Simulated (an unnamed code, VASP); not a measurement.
# B4CCl6O: VASP beside the unnamed code

Aim: how closely do two programs agree when they are given the same cell, functional and k mesh? The cell is taken from a series of runs on this material, whose earlier steps may have relaxed, scaled, displaced or heated it; both programs get it as it stands.

Calculated with the unnamed code; plane waves, with VASP 6.6.1 beside it; PBE.

## 1. The structure

Symmetry: R3m, No. 160, trigonal system. Conventional cell: a = 11.150 Å, b = 11.150 Å, c = 7.586 Å, α = 90.00°, β = 90.00°, γ = 120.00°. Nearest to Cl lie 1 B at 1.76 Å. Cl has 1 B at 1.75 Å nearest. Nearest to O lie 1 C at 1.14 Å. Nearest to C lie 1 O at 1.14 Å and 1 B at 1.50 Å. Nearest to B lie 1 B at 1.71 Å and 2 Cl at 1.75 to 1.76 Å. Nearest to B lie 1 C at 1.50 Å and 3 B at 1.71 Å. Farther neighbours and most contacts between anions are not listed.

As a file:

```
Cl O C B
1.0
     5.57500    3.21873    2.52867
    -5.57500    3.21873    2.52867
     0.00000   -6.43746    2.52867
Cl O C B
6 1 1 4
Direct
  0.54028 0.07995 0.54028
  0.07995 0.54028 0.54028
  0.54028 0.54028 0.07995
  0.11662 0.79764 0.11662
  0.79764 0.11662 0.11662
  0.11662 0.11662 0.79764
  0.65064 0.65064 0.65064
  0.49994 0.49994 0.49994
  0.31906 0.06553 0.31906
  0.06553 0.31906 0.31906
  0.31906 0.31906 0.06553
  0.30250 0.30250 0.30250
```

## 2. VASP: single point, PBE

With cell and atoms fixed, the geometry can't cause a difference; cores, projectors, grids and the points listed under the comparison can.

Lines of VASP's logs that name or quote its potential files are left out.

The input, INCAR:

```
SYSTEM = B4CCl6O
PREC = Accurate
ENCUT = 520
EDIFF = 1E-06
NELM = 120
ISMEAR = 0
SIGMA = 0.01
LREAL = .FALSE.
ALGO = Normal
GGA = PE
NBANDS = 44
LORBIT = 11
LWAVE = .FALSE.
LCHARG = .FALSE.
ISIF = 2
LASPH = .TRUE.
GGA_COMPAT = .FALSE.
EFERMI = MIDGAP
KPAR = 2
```

The input, POSCAR:

```
B4CCl6O
1.0
    5.5750000000      3.2187277507      2.5286666667
   -5.5750000000      3.2187277507      2.5286666667
    0.0000000000     -6.4374555015      2.5286666667
Cl O C B
6 1 1 4
Direct
    0.5402766752      0.0799507420      0.5402766752
    0.0799507420      0.5402766752      0.5402766752
    0.5402766752      0.5402766752      0.0799507420
    0.1166199897      0.7976357826      0.1166199897
    0.7976357826      0.1166199897      0.1166199897
    0.1166199897      0.1166199897      0.7976357826
    0.6506421388      0.6506421388      0.6506421388
    0.4999396530      0.4999396530      0.4999396530
    0.3190566376      0.0655261570      0.3190566376
    0.0655261570      0.3190566376      0.3190566376
    0.3190566376      0.3190566376      0.0655261570
    0.3024989217      0.3024989217      0.3024989217
```

The input, KPOINTS:

```
Automatic mesh
0
Gamma
3 3 3
0 0 0
```

The projector-augmented-wave data sets are Cl, O, C and B (PBE family, release 64).

Command:

```bash
> mpirun -np 2 vasp_std
```

Numbers of over 12 decimals in the logs are rounded to 6 here.

Output:

```text
[banner, memory and clock lines left out]
running    2 mpi-ranks, on    1 nodes
 distrk:  each k-point on    1 cores,    2 groups
 distr:  one band on    1 cores,    1 groups

 POSCAR found type information on POSCAR ClO C B
 POSCAR found :  4 types and      12 ions
 LDA part: xc-table for (Slater+PW92), standard interpolation
 POSCAR, INCAR and KPOINTS ok, starting setup
 FFT: planning ... GRIDC
 FFT: planning ... GRID_SOFT
 FFT: planning ... GRID
 WAVECAR not read
 entering main loop
       N       E                     dE             d eps       ncg     rms          rms(c)
DAV:   1     0.432725340821E+03    0.43273E+03   -0.27848E+04   528   0.124E+03
DAV:   2    -0.210048169989E+02   -0.45373E+03   -0.43566E+03   688   0.253E+02
DAV:   3    -0.631016940308E+02   -0.42097E+02   -0.41649E+02   624   0.859E+01
DAV:   4    -0.639081140822E+02   -0.80642E+00   -0.80411E+00   640   0.134E+01
DAV:   5    -0.639306721550E+02   -0.22558E-01   -0.22534E-01   648   0.224E+00    0.218E+01
DAV:   6    -0.606745478170E+02    0.32561E+01   -0.57274E+00   608   0.113E+01    0.102E+01
DAV:   7    -0.602513931798E+02    0.42315E+00   -0.26637E+00   632   0.672E+00    0.508E+00
DAV:   8    -0.602365506580E+02    0.14843E-01   -0.22601E-01   656   0.227E+00    0.296E+00
DAV:   9    -0.602361581743E+02    0.39248E-03   -0.47938E-02   632   0.977E-01    0.900E-01
DAV:  10    -0.602350321340E+02    0.11260E-02   -0.13008E-02   624   0.528E-01    0.221E-01
DAV:  11    -0.602349294035E+02    0.10273E-03   -0.89992E-04   696   0.177E-01    0.706E-02
DAV:  12    -0.602350246415E+02   -0.95238E-04   -0.31340E-04   616   0.839E-02    0.332E-02
DAV:  13    -0.602350337505E+02   -0.91090E-05   -0.26805E-05   656   0.252E-02    0.131E-02
DAV:  14    -0.602350421683E+02   -0.84178E-05   -0.13429E-05   576   0.195E-02    0.543E-03
DAV:  15    -0.602350428794E+02   -0.71108E-06   -0.78806E-07   456   0.456E-03
   1 F= -.60235043E+02 E0= -.60235043E+02  d E =0.000000E+00
```

OUTCAR, selected parts (step 2):

```text
ion  position               nearest neighbor table
   1  0.540  0.080  0.540-   9 1.76
   2  0.080  0.540  0.540-  10 1.76
   3  0.540  0.540  0.080-  11 1.76
   4  0.117  0.798  0.117-   9 1.75
   5  0.798  0.117  0.117-  10 1.75
   6  0.117  0.117  0.798-  11 1.75
   7  0.651  0.651  0.651-   8 1.14
   8  0.500  0.500  0.500-   7 1.14  12 1.50
   9  0.319  0.066  0.319-  12 1.71   4 1.75   1 1.76
  10  0.066  0.319  0.319-  12 1.71   5 1.75   2 1.76
  11  0.319  0.319  0.066-  12 1.71   6 1.75   3 1.76
  12  0.302  0.302  0.302-   8 1.50   9 1.71  10 1.71  11 1.71

  LATTYP: Found a trigonal (rhomboedric) cell.
 ALAT       =     6.9162842946
 COS(alpha) =    -0.2994933629

 Subroutine GETGRP returns: Found  6 space group operations
 (whereof  6 operations were pure point group operations)

The static configuration has the point symmetry C_3v.

 Found      6 irreducible k-points:

   k-points           NKPTS =      6   k-points in BZ     NKDIM =      6   number of bands    NBANDS=     44

   dimension x,y,z NGX =    54 NGY =   54 NGZ =   54
   dimension x,y,z NGXF=   108 NGYF=  108 NGZF=  108

   ENCUT  =  520.0 eV  38.22 Ry    6.18 a.u.  12.86 12.86 12.86*2*pi/ulx,y,z

   NELECT =      64.0000    total number of electrons

 k-points in reciprocal lattice and weights: Automatic mesh
   0.00000000  0.00000000  0.00000000       0.037
   0.33333333 -0.00000000  0.00000000       0.222
   0.33333333  0.33333333  0.00000000       0.222
  -0.33333333  0.33333333  0.00000000       0.222
   0.33333333  0.33333333  0.33333333       0.074
  -0.33333333  0.33333333  0.33333333       0.222

 average (electrostatic) potential at core
       1 -95.4086       2 -95.4086       3 -95.4086       4 -95.4320       5 -95.4320
       6 -95.4320       7 -78.0000       8 -57.1140       9 -33.1553      10 -33.1553
      11 -33.1553      12 -30.3109

 E-fermi :   0.7697

 k-point     1 :       0.0000    0.0000    0.0000
  band No.  band energies     occupation
    ...
     28      -1.8941      2.00000
     29      -1.7406      2.00000
     30      -1.7406      2.00000
     31      -1.4278      2.00000
     32      -1.4278      2.00000
     33       3.0319      0.00000
     34       3.0319      0.00000
     35       3.1893      0.00000
     36       3.1893      0.00000
     37       4.1143      0.00000
    ...

 k-point     2 :       0.3333   -0.0000    0.0000
  band No.  band energies     occupation
    ...
     28      -2.0208      2.00000
     29      -1.7584      2.00000
     30      -1.7094      2.00000
     31      -1.3900      2.00000
     32      -1.3447      2.00000
     33       2.8525      0.00000
     34       2.9324      0.00000
     35       3.2285      0.00000
     36       3.2594      0.00000
     37       4.2569      0.00000
    ...

 k-point     3 :       0.3333    0.3333    0.0000
  band No.  band energies     occupation
    ...
     28      -2.0904      2.00000
     29      -1.7489      2.00000
     30      -1.7002      2.00000
     31      -1.3661      2.00000
     32      -1.3037      2.00000
     33       2.8046      0.00000
     34       2.8401      0.00000
     35       3.2577      0.00000
     36       3.2741      0.00000
     37       4.3030      0.00000
    ...

  Total        1.1162120      1.1162120      0.9563337      0.0000000     -0.0000000      0.0000000
  in kB        6.5687893      6.5687893      5.6279221      0.0000000     -0.0000000      0.0000000
  external PRESSURE =       6.2551669 kB  Pullay stress =       0.0000000 kB

  energy-cutoff  :      520.00
  volume of cell :      272.25
      direct lattice vectors                 reciprocal lattice vectors
     5.575000000  3.218727751  2.528666667     0.089686099  0.051780293  0.131821777
    -5.575000000  3.218727751  2.528666667    -0.089686099  0.051780293  0.131821777
     0.000000000 -6.437455501  2.528666667     0.000000000 -0.103560586  0.131821777

 POSITION                                       TOTAL-FORCE (eV/Angst)
 -----------------------------------------------------------------------------------
      2.56632     -1.48166      2.93453        -0.062614      0.036150     -0.071051
     -2.56632     -1.48166      2.93453         0.062614      0.036150     -0.071051
      0.00000      2.96333      2.93453         0.000000     -0.072300     -0.071051
     -3.79666      2.19200      2.60674        -0.019761      0.011409      0.102220
      3.79666      2.19200      2.60674         0.019761      0.011409      0.102220
      0.00000     -4.38401      2.60674         0.000000     -0.022818      0.102220
      0.00000     -0.00000      4.93577         0.000000     -0.000000      0.384348
      0.00000     -0.00000      3.79254         0.000000      0.000000     -0.394120
      1.41343     -0.81605      1.77927         0.077802     -0.044919     -0.032012
     -1.41343     -0.81605      1.77927        -0.077802     -0.044919     -0.032012
      0.00000      1.63209      1.77927         0.000000      0.089838     -0.032012
      0.00000     -0.00000      2.29476         0.000000     -0.000000      0.012301
 -----------------------------------------------------------------------------------
    total drift:                               -0.000000      0.000000     -0.000242

  FREE ENERGIE OF THE ION-ELECTRON SYSTEM (eV)
  ---------------------------------------------------
  free  energy   TOTEN  =       -60.2350428794 eV

  energy  without entropy=      -60.2350428794  energy(sigma->0) =      -60.23504288

 total charge
# of ion       s       p       d       tot
------------------------------------------
    1        1.604   3.555   0.000   5.159
    2        1.604   3.555   0.000   5.159
    3        1.604   3.555   0.000   5.159
    4        1.603   3.558   0.000   5.161
    5        1.603   3.558   0.000   5.161
    6        1.603   3.558   0.000   5.161
    7        1.622   3.530   0.000   5.152
    8        0.987   1.618   0.000   2.606
    9        0.699   1.109   0.000   1.807
   10        0.699   1.109   0.000   1.807
   11        0.699   1.109   0.000   1.807
   12        0.713   1.496   0.000   2.209
--------------------------------------------------
tot         15.039  31.309   0.000  46.348

[... 3 further parts left out ...]
```

The run ends at a pressure of 0.63 GPa, with forces up to 0.39 eV/Å.

## 3. The unnamed code: single point, PBE

The unnamed code runs on its default PAW (the set named soft_2) files.

The same cell, functional and mesh now go to the unnamed code, which takes its cutoff from its data sets.

The input, input.yaml:

```yaml
crystal:
  lattice:
    - [5.575, 3.2187277507, 2.5286666667]
    - [-5.575, 3.2187277507, 2.5286666667]
    - [0.0, -6.4374555015, 2.5286666667]
  atoms:
    - { symbol: Cl, position: [0.5402766752, 0.079950742, 0.5402766752] }
    - { symbol: Cl, position: [0.079950742, 0.5402766752, 0.5402766752] }
    - { symbol: Cl, position: [0.5402766752, 0.5402766752, 0.079950742] }
    - { symbol: Cl, position: [0.1166199897, 0.7976357826, 0.1166199897] }
    - { symbol: Cl, position: [0.7976357826, 0.1166199897, 0.1166199897] }
    - { symbol: Cl, position: [0.1166199897, 0.1166199897, 0.7976357826] }
    - { symbol: O, position: [0.6506421388, 0.6506421388, 0.6506421388] }
    - { symbol: C, position: [0.499939653, 0.499939653, 0.499939653] }
    - { symbol: B, position: [0.3190566376, 0.065526157, 0.3190566376] }
    - { symbol: B, position: [0.065526157, 0.3190566376, 0.3190566376] }
    - { symbol: B, position: [0.3190566376, 0.3190566376, 0.065526157] }
    - { symbol: B, position: [0.3024989217, 0.3024989217, 0.3024989217] }
kpoints:
  mp_grid: { grid: [3, 3, 3] }
scf:
  occupations: { method: fixed }
hamiltonian:
  xc: pbe
  pseudopotentials: { kind: paw, frozen_core: stored }
output:
  forces: false
  stress: false
  efg:
    quadrupole_moments_barn: { Cl: -0.08112, O: -0.02558, B: 0.04059 }
```

Command:

```bash
> dft run input.yaml --threads 4 --pin off --max-ram 8192MiB --backend cpu --events-out ev --progress --plain --runs-dir out
```

Output:

```text
Engine: dft, aarch64-unknown-linux-gnu
Pseudopotentials: kind: paw
Pseudopotential: Cl, paw, valence charge 7, recommended cutoff 420 eV (normal), Cl.paw
Pseudopotential: O, paw, valence charge 6, recommended cutoff 420 eV (normal), O.paw
Pseudopotential: C, paw, valence charge 4, recommended cutoff 420 eV (normal), C.paw
Pseudopotential: B, paw, valence charge 3, recommended cutoff 420 eV (normal), B.paw
Functional definition: PBE
  parameter kappa = 0.804
  parameter beta = 0.066725
  exchange = pbe_x(kappa = kappa, mu = beta*pi^2/3)
  correlation = pbe_c(beta = beta)
Crystal: 12 atoms, lattice volume = 272.253 Å³
Basis set: ecut = 420 eV, 5361 PW (Γ)
Bands: 44, of which v1, the nominal top of the filled ones, is band 32 counted from 1 (31 counted from 0)
Symmetry: 6 space group operations
Space group: R3m (ITA 160), of the structure as read, at distance tolerance 6.5e-5 Å
k-points: 6 of 27 (time reversal used)
Non-local potential: Cl, projectors of the file, l = 0: 2, l = 1: 2, l = 2: 2
Non-local potential: O, projectors of the file, l = 0: 2, l = 1: 2, l = 2: 1
Non-local potential: C, projectors of the file, l = 0: 2, l = 1: 2, l = 2: 1
Non-local potential: B, projectors of the file, l = 0: 2, l = 1: 2, l = 2: 1
PAW form: soft (Blöchl's): semilocal exchange-correlation on the pseudo side does not see the compensation charge
PAW one-centre angular grid: Cl, 110 points (default); XC on 64 Gauss nodes
PAW one-centre angular grid: O, 110 points (default); XC on 64 Gauss nodes
PAW one-centre angular grid: C, 110 points (default); XC on 64 Gauss nodes
PAW one-centre angular grid: B, 110 points (default); XC on 64 Gauss nodes
Initial density: superposition of atomic densities (neutral atoms: chi_scale 0, normalization atom), corrected by the library's trained network
Initial wavefunctions: pseudopotential atomic-orbital guess
Functional: x = pbe(κ = 0.804, μ = 0.219515), c = pbe(β = 0.066725)
SCF iter   1: F=—  HF=-7924.792018 eV  |F-HF|=—  |Δ(HF+E_count)|=         —  Δρ=3.31e-3  dr2=3.25e-2  ethr=1.77e-3  ⟨swp⟩=5.0  Hψ=1000  notcnv=0  defer=54
preconditioner: auto → Resta (q_TF=auto, 2.143 Å⁻¹)  ε∞=3.2  [insulator: Δε(μ)=4.107 eV  Ē_g=11.821 eV  n_scr=48 (ndim 8)  ℏωp=17.7 eV  f_vac=0.114  ε∞_Penn≈3.2]
SCF iter   2: F=—  HF=-7924.783285 eV  |F-HF|=—  |Δ(HF+E_count)|=   8.73e-3  Δρ=1.65e-3  dr2=5.40e-3  ethr=5.08e-5  ⟨swp⟩=2.0  Hψ=516  notcnv=0  defer=60
SCF iter   3: F=—  HF=-7924.783807 eV  |F-HF|=—  |Δ(HF+E_count)|=   5.21e-4  Δρ=7.92e-4  dr2=1.72e-3  ethr=8.44e-6  ⟨swp⟩=2.0  Hψ=427  notcnv=0  defer=24
automatic band count: iteration 3 solves 38 bands in place of 44: the levels show a gap, and the empty bands left out lie too high to hold charge; the band table lists the bands solved (type scf.n_extra_bands for more)
SCF iter   4: F=—  HF=-7924.784177 eV  |F-HF|=—  |Δ(HF+E_count)|=   3.70e-4  Δρ=3.12e-4  dr2=2.32e-4  ethr=2.69e-6  ⟨swp⟩=2.0  Hψ=427  notcnv=0  defer=24
SCF iter   5: F=—  HF=-7924.784276 eV  |F-HF|=—  |Δ(HF+E_count)|=   9.87e-5  Δρ=7.40e-5  dr2=2.06e-5  ethr=3.63e-7  ⟨swp⟩=2.0  Hψ=415  notcnv=0  defer=20
SCF iter   6: F=—  HF=-7924.784141 eV  |F-HF|=—  |Δ(HF+E_count)|=   1.35e-4  Δρ=2.74e-5  dr2=2.48e-6  ethr=3.23e-8  ⟨swp⟩=2.7  Hψ=376  notcnv=0  defer=6
SCF iter   7: F=—  HF=-7924.784144 eV  |F-HF|=—  |Δ(HF+E_count)|=   3.36e-6  Δρ=6.85e-6  dr2=1.80e-7  ethr=3.87e-9  ⟨swp⟩=2.0  Hψ=372  notcnv=0  defer=6
SCF iter   8: F=-7924.784145 eV  HF=-7924.784145 eV  |F-HF|=1.06e-8  |Δ(HF+E_count)|=   1.71e-7  Δρ=2.07e-6  dr2=1.98e-8  ethr=1.56e-10  ⟨swp⟩=3.0  Hψ=594  notcnv=0
SCF 1 converged in 8 iterations: F = -7924.784145 eV  dr2 = 1.98e-8
  greatest PAW one-centre occupation: 0.910 electrons in one spin orbital (limit 2), on the Cl atom at site 0 (counted from 0), in its partial waves of l = 0
SCF converged after 8 iterations
Free energy (F): -7924.784145 eV
Harris-Foulkes:  -7924.784145 eV  (|F-HF|=1.06e-8)
Internal energy: -7924.784145 eV  (E = F + TS)
E sigma→0 (E₀):  -7924.784145 eV
Fermi energy:    -0.106122 eV
--- Per-component energies (eV) ---
  E_band       = -375.998380
  E_kinetic    = 1408.233516
  E_local      = -3014.267496  (includes V_loc(G=0)·N_el)
  E_nonlocal   = 297.164879
  E_hartree    = 995.826048
  E_xc         = -883.534993
  E_vxc        = -1024.997662  (∫ρ·V_xc dr)
  E_paw        = -4527.031386  (= ΣΔE_a)
  E_vpaw       = -33.785189  (= ΣTr[D̂ρ^β])
  E_aug_tail   = 0.002962  (compensation charges beyond the density's cutoff)
  E_ewald      = -2201.177674
  E_smearing   = -0.000000  (= −TS)
  E_closure    = 0.000000  (closes the sum)
  Σ components = -7924.784145   (vs F -7924.784145, Δ=0.00e0)
--- PAW observables at the nuclei: V_zz in 10²¹ V/m², potentials from the cell's mean, atoms counted from 1 ---
  atom   1  Cl V_zz =   +19.557273   η = 0.6028   by run symmetry: allowed   C_q = -38.3611 MHz
            electrostatic potential = -1770.296656 V   contact ρ = none
  atom   2  Cl V_zz =   +19.557273   η = 0.6028   by run symmetry: allowed   C_q = -38.3611 MHz
            electrostatic potential = -1770.296656 V   contact ρ = none
  atom   3  Cl V_zz =   +19.557273   η = 0.6028   by run symmetry: allowed   C_q = -38.3611 MHz
            electrostatic potential = -1770.296656 V   contact ρ = none
  atom   4  Cl V_zz =   +19.481672   η = 0.6474   by run symmetry: allowed   C_q = -38.2128 MHz
            electrostatic potential = -1770.275242 V   contact ρ = none
  atom   5  Cl V_zz =   +19.481672   η = 0.6474   by run symmetry: allowed   C_q = -38.2128 MHz
            electrostatic potential = -1770.275242 V   contact ρ = none
  atom   6  Cl V_zz =   +19.481672   η = 0.6474   by run symmetry: allowed   C_q = -38.2128 MHz
            electrostatic potential = -1770.275242 V   contact ρ = none
  atom   7  O  V_zz =    -2.117630   η = 0.0000   by run symmetry: allowed   C_q = +1.3098 MHz
            electrostatic potential = -613.386659 V   contact ρ = none
  atom   8  C  V_zz =    -6.417044   η = 0.0000   by run symmetry: allowed
            electrostatic potential = -406.078120 V   contact ρ = none
  atom   9  B  V_zz =    +2.973732   η = 0.5922   by run symmetry: allowed   C_q = +2.9186 MHz
            electrostatic potential = -316.399496 V   contact ρ = none
  atom  10  B  V_zz =    +2.973732   η = 0.5922   by run symmetry: allowed   C_q = +2.9186 MHz
            electrostatic potential = -316.399496 V   contact ρ = none
  atom  11  B  V_zz =    +2.973732   η = 0.5922   by run symmetry: allowed   C_q = +2.9186 MHz
            electrostatic potential = -316.399496 V   contact ρ = none
  atom  12  B  V_zz =    +1.138557   η = 0.0000   by run symmetry: allowed   C_q = +1.1175 MHz
            electrostatic potential = -319.814657 V   contact ρ = none
```

Run time: 2 s. Hardware: 4 threads of Arm Neoverse V1, shared host; peak memory 0.52 GiB.

In the SCF lines HF is the Harris–Foulkes energy and dr2 the Hartree energy of the density residual, in eV; the loop may stop once dr2 is under the threshold and the program's other checks hold. Hψ counts applications of the Hamiltonian.

## 4. Differences

Known differences besides the potentials themselves: fixed occupations in the unnamed code, narrow Gaussian smearing in VASP; the cutoff is 420 eV in the unnamed code and 520 eV in VASP. Total energies have different zeros and are not compared.

Compared:

```csv
quantity,unnamed code,VASP,difference
gap on the k mesh (eV),4.060,4.070,-0.010
```

A gap on the mesh is an upper bound, since the band edges may lie between its points.

## 5. What came out

```json
{
 "difference in gap on the k mesh (single point, PBE)": "-0.0095 eV"
}
```

In words: The difference in gap on the k mesh is -0.0095 eV (single point, PBE), within the 0.08 eV picked in this series as the mark of a large difference. How closely two codes agree says nothing of how well the functional describes the real material.

[Lines on the potential files, build, host, timing and source positions are cut from VASP's logs without a mark.]

[Logs are printed without paths, hosts, clocks, repeated set-up lines and the standing remarks that a program may print on its own settings, such as how far it seeks lower states.]

[Hosts, paths, dates, database ids (printed as entryN), source tags and the programs' standing remarks are cut or masked in the printed files.]

[VASP runs that did not converge can be left out without a line of their own.]
